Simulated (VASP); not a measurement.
# ErO2 (P2_1/m) in VASP: a series of runs

Runs on ErO2. Level: PBEsol. Tasks: single point.

Everything below comes from runs of VASP 6.6.1. Logs are shortened: lines on timing, memory, paths and dates and some standing lists are left out, and cuts for length are marked.

### 1 The crystal as given

Symmetry: P2_1/m, No. 11, monoclinic system. The conventional cell has a = 4.157 Å, b = 3.608 Å, c = 6.106 Å, α = 90.00°, β = 107.33°, γ = 90.00°. Er (site symmetry m) is surrounded by 7 O at 2.22 to 2.42 Å. O (site symmetry m) is surrounded by 4 Er at 2.22 to 2.26 Å. Around O (site symmetry m) lie 3 Er at 2.29 to 2.42 Å and 2 O at 2.32 Å.

The cell comes from a database or a generator and needn't be the stable form of this composition.

### 2 Single point, PBEsol, collinear spin, ferromagnetic start

File INCAR:

```
SYSTEM = ErO2
PREC = Accurate
ENCUT = 600
EDIFF = 1E-6
ISMEAR = 0
SIGMA = 0.02
LREAL = .FALSE.
LASPH = .TRUE.
NELM = 150
ALGO = Fast
ISIF = 2
LWAVE = .FALSE.
LCHARG = .FALSE.
ISPIN = 2
MAGMOM = 3 3 0 0 0 0
LORBIT = 11
LMAXMIX = 6
GGA = PS
```

File KPOINTS:

```
Automatic mesh
0
G
  7 7 5
  0 0 0
```

File POSCAR:

```
ErO2
1.0
    4.1572180000      0.0000000000      0.0000000000
    0.0000000000      3.6077270000      0.0000000000
   -1.8187610000      0.0000000000      5.8291820000
Er O
2 4
Cartesian
   -0.7695960056      0.9019317500      4.7461549595
    3.1080530056      2.7057952500      1.0830270405
    1.3155857209      0.9019317500      5.5516837909
    1.0228712791      2.7057952500      0.2774982091
    2.5857206440      0.9019317500      2.6049040479
   -0.2472636440      2.7057952500      3.2242779521
```

Potentials or basis: VASP PAW PBE potentials, release 64 (Er_3, O), 4f in core.

On the command line:

```sh
cat potpaw_PBE.64/Er_3/POTCAR potpaw_PBE.64/O/POTCAR > POTCAR
mpirun -np 1 vasp_std > vasp.out
```

OUTCAR:

```text
SYSTEM = ErO2
   PREC = Accurate
   ENCUT = 600
   EDIFF = 1E-6
   ISMEAR = 0
   LREAL = .FALSE.
   LASPH = .TRUE.
   NELM = 150
   ISIF = 2
   ISPIN = 2
   LORBIT = 11
   GGA = PS

 ion  position               nearest neighbor table
   1  0.171  0.250  0.814-   3 2.22   3 2.24   4 2.26   4 2.26   5 2.29   6 2.42   6 2.42   2 3.49
                             2 3.49   2 3.51   2 3.51
   2  0.829  0.750  0.186-   4 2.22   4 2.24   3 2.26   3 2.26   6 2.29   5 2.42   5 2.42   1 3.49
                             1 3.49   1 3.51   1 3.51
   3  0.733  0.250  0.952-   1 2.22   1 2.24   2 2.26   2 2.26
   4  0.267  0.750  0.048-   2 2.22   2 2.24   1 2.26   1 2.26
   5  0.817  0.250  0.447-   1 2.29   2 2.42   2 2.42
   6  0.183  0.750  0.553-   2 2.29   1 2.42   1 2.42

  LATTYP: Found a simple monoclinic cell.
 ALAT       =     4.1572180000
 B/A-ratio  =     0.8678224236
 C/A-ratio  =     1.4688498514
 COS(beta)  =    -0.2978485089

  Lattice vectors:

 A1 = (   4.1572180000,   0.0000000000,   0.0000000000)
 A2 = (   0.0000000000,   3.6077270000,   0.0000000000)
 A3 = (  -1.8187610000,   0.0000000000,   5.8291820000)

Analysis of symmetry for initial positions (statically):
=====================================================================
 Subroutine PRICEL returns:
 Original cell was already a primitive cell.

 Routine SETGRP: Setting up the symmetry group for a
 simple monoclinic supercell.

 Subroutine GETGRP returns: Found  4 space group operations
 (whereof  2 operations were pure point group operations)
 out of a pool of  4 trial point group operations.

The static configuration has the point symmetry S_2 .
 The point group associated with its full space group is C_2h.

Analysis of symmetry for dynamics (positions and initial velocities):
=====================================================================
 Subroutine PRICEL returns:
 Original cell was already a primitive cell.

 Routine SETGRP: Setting up the symmetry group for a
 simple monoclinic supercell.

 Subroutine GETGRP returns: Found  4 space group operations
 (whereof  2 operations were pure point group operations)
 out of a pool of  4 trial point group operations.

The dynamic configuration has the point symmetry S_2 .
 The point group associated with its full space group is C_2h.

Analysis of structural, dynamic, and magnetic symmetry:
=====================================================================
 Subroutine PRICEL returns:
 Original cell was already a primitive cell.

 Routine SETGRP: Setting up the symmetry group for a
 simple monoclinic supercell.

 Subroutine GETGRP returns: Found  4 space group operations
 (whereof  2 operations were pure point group operations)
 out of a pool of  4 trial point group operations.

The overall configuration has the point symmetry S_2 .
 The point group associated with its full space group is C_2h.

 Subroutine INISYM returns: Found  4 space group operations
 (whereof  2 operations are pure point group operations),
 and found     1 'primitive' translations

----------------------------------------------------------------------------------------

                                     Primitive cell

  volume of cell :      87.4267

  direct lattice vectors                    reciprocal lattice vectors
     4.157218000  0.000000000  0.000000000     0.240545480  0.000000000  0.075052510
     0.000000000  3.607727000  0.000000000     0.000000000  0.277182836  0.000000000
    -1.818761000  0.000000000  5.829182000     0.000000000  0.000000000  0.171550657

  length of vectors
     4.157218000  3.607727000  6.106329042     0.251982157  0.277182836  0.171550657

  position of ions in fractional coordinates (direct lattice)
     0.171088000  0.250000000  0.814206000
     0.828912000  0.750000000  0.185794000
     0.733126000  0.250000000  0.952395000
     0.266874000  0.750000000  0.047605000
     0.817488000  0.250000000  0.446873000
     0.182512000  0.750000000  0.553127000

  ion indices of the primitive-cell ions
   primitive index   ion index
                 1           1
                 2           2
                 3           3
                 4           4
                 5           5
                 6           6

----------------------------------------------------------------------------------------

[... 53 lines left out ...]
   total plane-waves  NPLWV =  54000
   dimension x,y,z NGX =    36 NGY =   30 NGZ =   50
   dimension x,y,z NGXF=    72 NGYF=   60 NGZF=  100
   ions per type =               2   4
   NGX,Y,Z   is equivalent  to a cutoff of  14.40, 13.82, 13.61 a.u.
   NGXF,Y,Z  is equivalent  to a cutoff of  28.79, 27.65, 27.23 a.u.
 SYSTEM =  ErO2
   PREC   = accura    normal or accurate (medium, high low for compatibility)
   ISTART =      0    job   : 0-new  1-cont  2-samecut
   ICHARG =      2    charge: 1-file 2-atom 10-const
   ISPIN  =      2    spin polarized calculation?
   LNONCOLLINEAR =      F non collinear calculations
   LSORBIT =      F    spin-orbit coupling
   LASPH  =      T    aspherical Exc in radial PAW
   ENCUT  =  600.0 eV  44.10 Ry    6.64 a.u.   8.30  7.21 12.20*2*pi/ulx,y,z
   NELM   =    150;   NELMIN=  2; NELMDL= -5     # of ELM steps
   EDIFF  = 0.1E-05   stopping-criterion for ELM
   LREAL  =      F    real-space projection
   EDIFFG = 0.1E-04   stopping-criterion for IOM
   NSW    =      0    number of steps for IOM
   IBRION =     -1    ionic relax: 0-MD 1-quasi-New 2-CG
   NFREE  =      0    steps in history (QN), initial steepest desc. (CG)
   ISIF   =      2    stress and relaxation
   ISYM   =      2    0-nonsym 1-usesym 2-fastsym
   POTIM  = 0.5000    time-step for ionic-motion
   TEBEG  =    0.0;   TEEND  =   0.0 temperature during run
   PSTRESS=    0.0 pullay stress
   NELECT =      42.0000    total number of electrons
   NUPDOWN=      -1.0000    fix difference up-down
   EMIN   =  10.00;   EMAX   =-10.00  energy-range for DOS
   EFERMI =   0.00;   METHOD = LEGACY
   ISMEAR =     0;   SIGMA  =   0.02  broadening in eV -4-tet -1-fermi 0-gaus
   EFERMI_NEDOS =   21; number of points for ismear=-14 and -15
   IALGO  =     68    algorithm
   IMIX   =      4    mixing-type and parameters
     AMIX     =   0.40;   BMIX     =  1.00
     AMIX_MAG =   1.60;   BMIX_MAG =  1.00
  volume/ion in A,a.u.               =      14.57        98.33
  Fermi-wavevector in a.u.,A,eV,Ry     =   1.282163  2.422937 22.367188  1.643942
  Thomas-Fermi vector in A             =   2.414491
   LORBIT       =     11    0 simple, 1 ext, 2 COOP (PROOUT), +10 PAW based schemes
   GGA     = PS    functional components
   LHFCALC =     F    Hartree Fock is set to
   AEXX    =    0.0000 exact exchange contribution
   IVDW    =     0    specifies the selected vdW correction
   LEPSILON=     F    determine dielectric tensor
   LRPA    =     F    only Hartree local field effects (RPA)
 spin polarized calculation
 RMM-DIIS sequential band-by-band and
 Gauss-broadening in eV      SIGMA  =   0.02
  energy-cutoff  :      600.00
  volume of cell :       87.43
 maximum number of plane-waves:      2937
 NGX is ok and might be reduce to    36
   NGX = 17   NGY = 15   NGZ = 25

 number of electron      41.9999997 magnetization       1.9878638

 Free energy of the ion-electron system (eV)
  ---------------------------------------------------
  ext. energy  EPLUGINS =         0.00000000
  ---------------------------------------------------
  free energy    TOTEN  =       -47.33919307 eV

  energy without entropy =      -47.33898378  energy(sigma->0) =      -47.33908843

 E-fermi :   0.4957     XC(G=0): -10.3523

 val. band max:        0.4922085207   @ k =  -0.4286   0.1429   0.4000
 cond. band min:       0.4959986038   @ k =   0.0000   0.0000   0.2000
 fundamental gap:      0.0037900831
 Fermi energy:         0.4956940568

 spin component 1

 k-point     1 :       0.0000    0.0000    0.0000
  band No.  band energies     occupation
      1     -21.7938      1.00000
      2     -21.1278      1.00000
      3     -21.0000      1.00000
      4     -20.9262      1.00000
      5     -20.8791      1.00000
      6     -20.8067      1.00000
[... 733 lines left out ...]
     27       8.6156      0.00000
     28       9.1677      0.00000

 [... further k-points ...]

 spin component 2

 k-point     1 :       0.0000    0.0000    0.0000
  band No.  band energies     occupation
      1     -21.7089      1.00000
      2     -21.1288      1.00000
      3     -20.9983      1.00000
      4     -20.9195      1.00000
      5     -20.8791      1.00000
      6     -20.8070      1.00000
[... 733 lines left out ...]
     27       8.6549      0.00000
     28       9.0530      0.00000

 [... further k-points ...]

------------------------ aborting loop because EDIFF is reached ----------------------------------------

  FORCE on cell =-STRESS in cart. coord.  units (eV):
  Direction    XX          YY          ZZ          XY          YZ          ZX
  --------------------------------------------------------------------------------------
  -------------------------------------------------------------------------------------
  Total       -2.3812852     -2.9925382     -2.8702839      0.0000000      0.0000000     -0.0902218
  in kB      -43.6393148    -54.8411066    -52.6006803      0.0000000      0.0000000     -1.6533998
  external PRESSURE =     -50.3603672 kB  Pullay stress =       0.0000000 kB

 VOLUME and BASIS-vectors are now :
 -----------------------------------------------------------------------------
  energy-cutoff  :      600.00
  volume of cell :       87.43
      direct lattice vectors                 reciprocal lattice vectors
     4.157218000  0.000000000  0.000000000     0.240545480  0.000000000  0.075052510
     0.000000000  3.607727000  0.000000000     0.000000000  0.277182836  0.000000000
    -1.818761000  0.000000000  5.829182000     0.000000000  0.000000000  0.171550657

 POSITION                                       TOTAL-FORCE (eV/Angst)
 -----------------------------------------------------------------------------------
     -0.76960      0.90193      4.74615        -0.058001      0.000000      0.058503
      3.10805      2.70580      1.08303         0.058001     -0.000000     -0.058503
      1.31559      0.90193      5.55168        -0.000658     -0.000000      0.136710
      1.02287      2.70580      0.27750         0.000658     -0.000000     -0.136710
      2.58572      0.90193      2.60490         0.202394     -0.000000     -0.019011
     -0.24726      2.70580      3.22428        -0.202394     -0.000000      0.019011
 -----------------------------------------------------------------------------------
    total drift:                               -0.000000      0.000000      0.000000

  FREE ENERGIE OF THE ION-ELECTRON SYSTEM (eV)
  ---------------------------------------------------
  free  energy   TOTEN  =       -47.3391930723 eV

  energy  without entropy=      -47.3389837819  energy(sigma->0) =      -47.33908843

 total charge

# of ion       s       p       d       tot
------------------------------------------
    1        0.386   7.020   1.357   8.764
    2        0.386   7.020   1.357   8.764
    3        1.550   3.484   0.000   5.034
    4        1.550   3.484   0.000   5.034
    5        1.584   3.231   0.000   4.815
    6        1.584   3.231   0.000   4.815
--------------------------------------------------
tot          7.039  27.471   2.714  37.225

 magnetization (x)

# of ion       s       p       d       tot
------------------------------------------
    1       -0.005   0.010  -0.011  -0.005
    2       -0.005   0.010  -0.011  -0.005
    3        0.001   0.051   0.000   0.052
    4        0.001   0.051   0.000   0.052
    5        0.012   0.773   0.000   0.785
    6        0.012   0.773   0.000   0.785
--------------------------------------------------
tot          0.015   1.669  -0.021   1.663
```

Wall time 13 min (1 thread of Intel Xeon Platinum 8259CL at 2.50GHz (Skylake/Cascade Lake), shared host); peak memory 0.48 GiB.

What came out:

```
Free energy                                           : -47.3392 eV
Pressure                                              : -5.0 GPa
Largest force                                         : 0.203 eV/Å
Band gap on the k mesh                                : none (metal or under the smearing width)
Net moment                                            : 1.99 μB per cell
Site moments                                          : Er -0.01; O +0.05, +0.79 μB
Valence electrons inside the program's atomic spheres : Er 8.76; O 5.03, 4.82
```

Forces on the atoms (eV/Å):
```
Er  -0.058  0.000  0.059
Er   0.058  0.000 -0.059
O   -0.001  0.000  0.137
O    0.001  0.000 -0.137
O    0.202  0.000 -0.019
O   -0.202  0.000  0.019
```

Caveat: the magnetic or orbital state may not be the lowest; the PAW data sets were made with another functional, which shifts forces and pressure a little; spin-orbit coupling is left out, which moves the levels of the heavy elements; the 4f electrons are frozen in the core as for a trivalent ion, so they carry no moment and show no levels.

### 3 Single point, PBEsol, collinear spin, ferromagnetic start

File run.py:

```python
from ase.calculators.vasp import Vasp
from ase.dft.bandgap import bandgap
from ase.io import read

atoms = read('ErO2.cif')
atoms.set_initial_magnetic_moments([3.0, 3.0, 0.0, 0.0, 0.0, 0.0])
calc = Vasp(
    directory='calc',
    xc='pbesol',
    pp='PBE',
    setups={'base': 'minimal', 'Er': '_3'},
    prec='Accurate',
    encut=600,
    ediff=1e-06,
    ismear=0,
    sigma=0.02,
    lreal=False,
    lasph=True,
    nelm=120,
    algo='Normal',
    isif=2,
    lwave=False,
    lcharg=True,
    ispin=2,
    lorbit=11,
    lmaxmix=6,
    lelf=True,
    lvhar=True,
    kpts=[7, 7, 5],
    gamma=True,
)
atoms.calc = calc

print('energy (eV):', atoms.get_potential_energy())
print('free energy (eV):', atoms.get_potential_energy(force_consistent=True))
print('forces (eV/A):')
print(atoms.get_forces())
print('stress (eV/A^3, Voigt):', atoms.get_stress())
print('Fermi level (eV):', calc.get_fermi_level())
print('moment (muB):', atoms.get_magnetic_moment())
print('site moments (muB):', atoms.get_magnetic_moments())
gap, top, bottom = bandgap(calc)
print('band gap (eV):', gap, 'from (spin, k, band)', top, 'to', bottom)
```

File ErO2.cif:

```cif
data_ErO2
_cell_length_a 4.15721800
_cell_length_b 3.60772700
_cell_length_c 6.10632904
_cell_angle_alpha 90.00000000
_cell_angle_beta 107.32842531
_cell_angle_gamma 90.00000000
_space_group_name_H-M_alt 'P1'
_space_group_name_Hall 'P 1'
_space_group_IT_number 1
loop_
_space_group_symop_operation_xyz
'x,y,z'
loop_
_atom_site_label
_atom_site_type_symbol
_atom_site_symmetry_multiplicity
_atom_site_Wyckoff_symbol
_atom_site_fract_x
_atom_site_fract_y
_atom_site_fract_z
_atom_site_occupancy
Er1 Er 1 a 0.1710880000 0.2500000000 0.8142060000 1
Er2 Er 1 a 0.8289120000 0.7500000000 0.1857940000 1
O1 O 1 a 0.7331260000 0.2500000000 0.9523950000 1
O2 O 1 a 0.2668740000 0.7500000000 0.0476050000 1
O3 O 1 a 0.8174880000 0.2500000000 0.4468730000 1
O4 O 1 a 0.1825120000 0.7500000000 0.5531270000 1
```

Potentials or basis: VASP PAW PBE potentials, release 64 (Er_3, O), 4f in core.

On the command line:

```sh
python run.py
```

Wall time 12 min (1 thread of Intel Xeon Platinum 8259CL at 2.50GHz (Skylake/Cascade Lake), shared host); peak memory 0.47 GiB.

Results (log left out):

* Free energy: -47.3392 eV
* Pressure: -5.0 GPa
* Largest force: 0.204 eV/Å
* Band gap on the k mesh: none (metal or under the smearing width)
* Net moment: 1.99 μB per cell
* Site moments: Er -0.01; O +0.05, +0.79 μB
* Valence electrons inside the program's atomic spheres: Er 8.76; O 5.03, 4.82

Forces on the atoms (eV/Å):
```
Er  -0.058  0.000  0.058
Er   0.058  0.000 -0.058
O   -0.001  0.000  0.136
O    0.001  0.000 -0.136
O    0.203  0.000 -0.018
O   -0.203  0.000  0.018
```

Stress tensor (GPa, compression positive):
```
-4.36  0.00 -0.16
 0.00 -5.49  0.00
-0.16  0.00 -5.26
```

Levels at points of the mesh, in eV from the Fermi level:
Spin up:
```csv
k point,band 18,band 19,band 20,band 21,band 22,band 23,band 24,band 25,band 26,band 27
"(0.00, 0.00, 0.00)",-1.34,-1.27,-0.77,-0.41,-0.04,5.24,6.15,6.33,7.53,8.26
```
Spin down:
| k point | band 18 | band 19 | band 20 | band 21 | band 22 | band 23 |
| --- | --- | --- | --- | --- | --- | --- |
| (0.00, 0.00, 0.00) | -0.64 | -0.08 | -0.04 | 0.34 | 0.89 | 5.41 |

Caveat: the magnetic or orbital state may not be the lowest; the PAW data sets were made with another functional, which shifts forces and pressure a little; spin-orbit coupling is left out, which moves the levels of the heavy elements; the 4f electrons are frozen in the core as for a trivalent ion, so they carry no moment and show no levels. The state reached can hang on the start; a lower one may exist.
